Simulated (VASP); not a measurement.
A run of VASP 6.6.1:

Contents of INCAR:

```
PREC = Accurate
ENCUT = 520
EDIFF = 1E-8
ISMEAR = -1
SIGMA = 0.05
LREAL = False
LASPH = True
NELM = 100
ALGO = Fast
ISIF = 2
LWAVE = False
LCHARG = False
GGA = PE
LEFG = True
NBANDS = 30
```

KPOINTS

```
regular mesh
0
Gamma
  9 9 9
```

File POSCAR:

```
Pt3Pb
1.0
    4.0580000000      0.0000000000      0.0000000000
    0.0000000000      4.0580000000      0.0000000000
    0.0000000000      0.0000000000      4.0580000000
Pt Pb
3 1
Direct
    0.0000000000      0.5000000000      0.5000000000
    0.5000000000      0.0000000000      0.5000000000
    0.5000000000      0.5000000000      0.0000000000
    0.0000000000      0.0000000000      0.0000000000
```

Potentials or basis: VASP PAW PBE potentials, release 64 (Pt, Pb_d).

The run is started by

```bash
$ cat potpaw_PBE.64/Pt/POTCAR potpaw_PBE.64/Pb_d/POTCAR > POTCAR
$ mpirun -np 1 vasp_std > vasp.out
```

Hardware: 1 thread of Intel(R) Xeon(R) 6975P-C (Granite Rapids), on a shared host.

Problem. How long does it take, and how much memory?

Solution. Wall time 41 s on 1 thread of Intel(R) Xeon(R) 6975P-C (Granite Rapids), on a shared host, peak memory 0.2 GiB. Counts: scf iterations 17, k points 35.
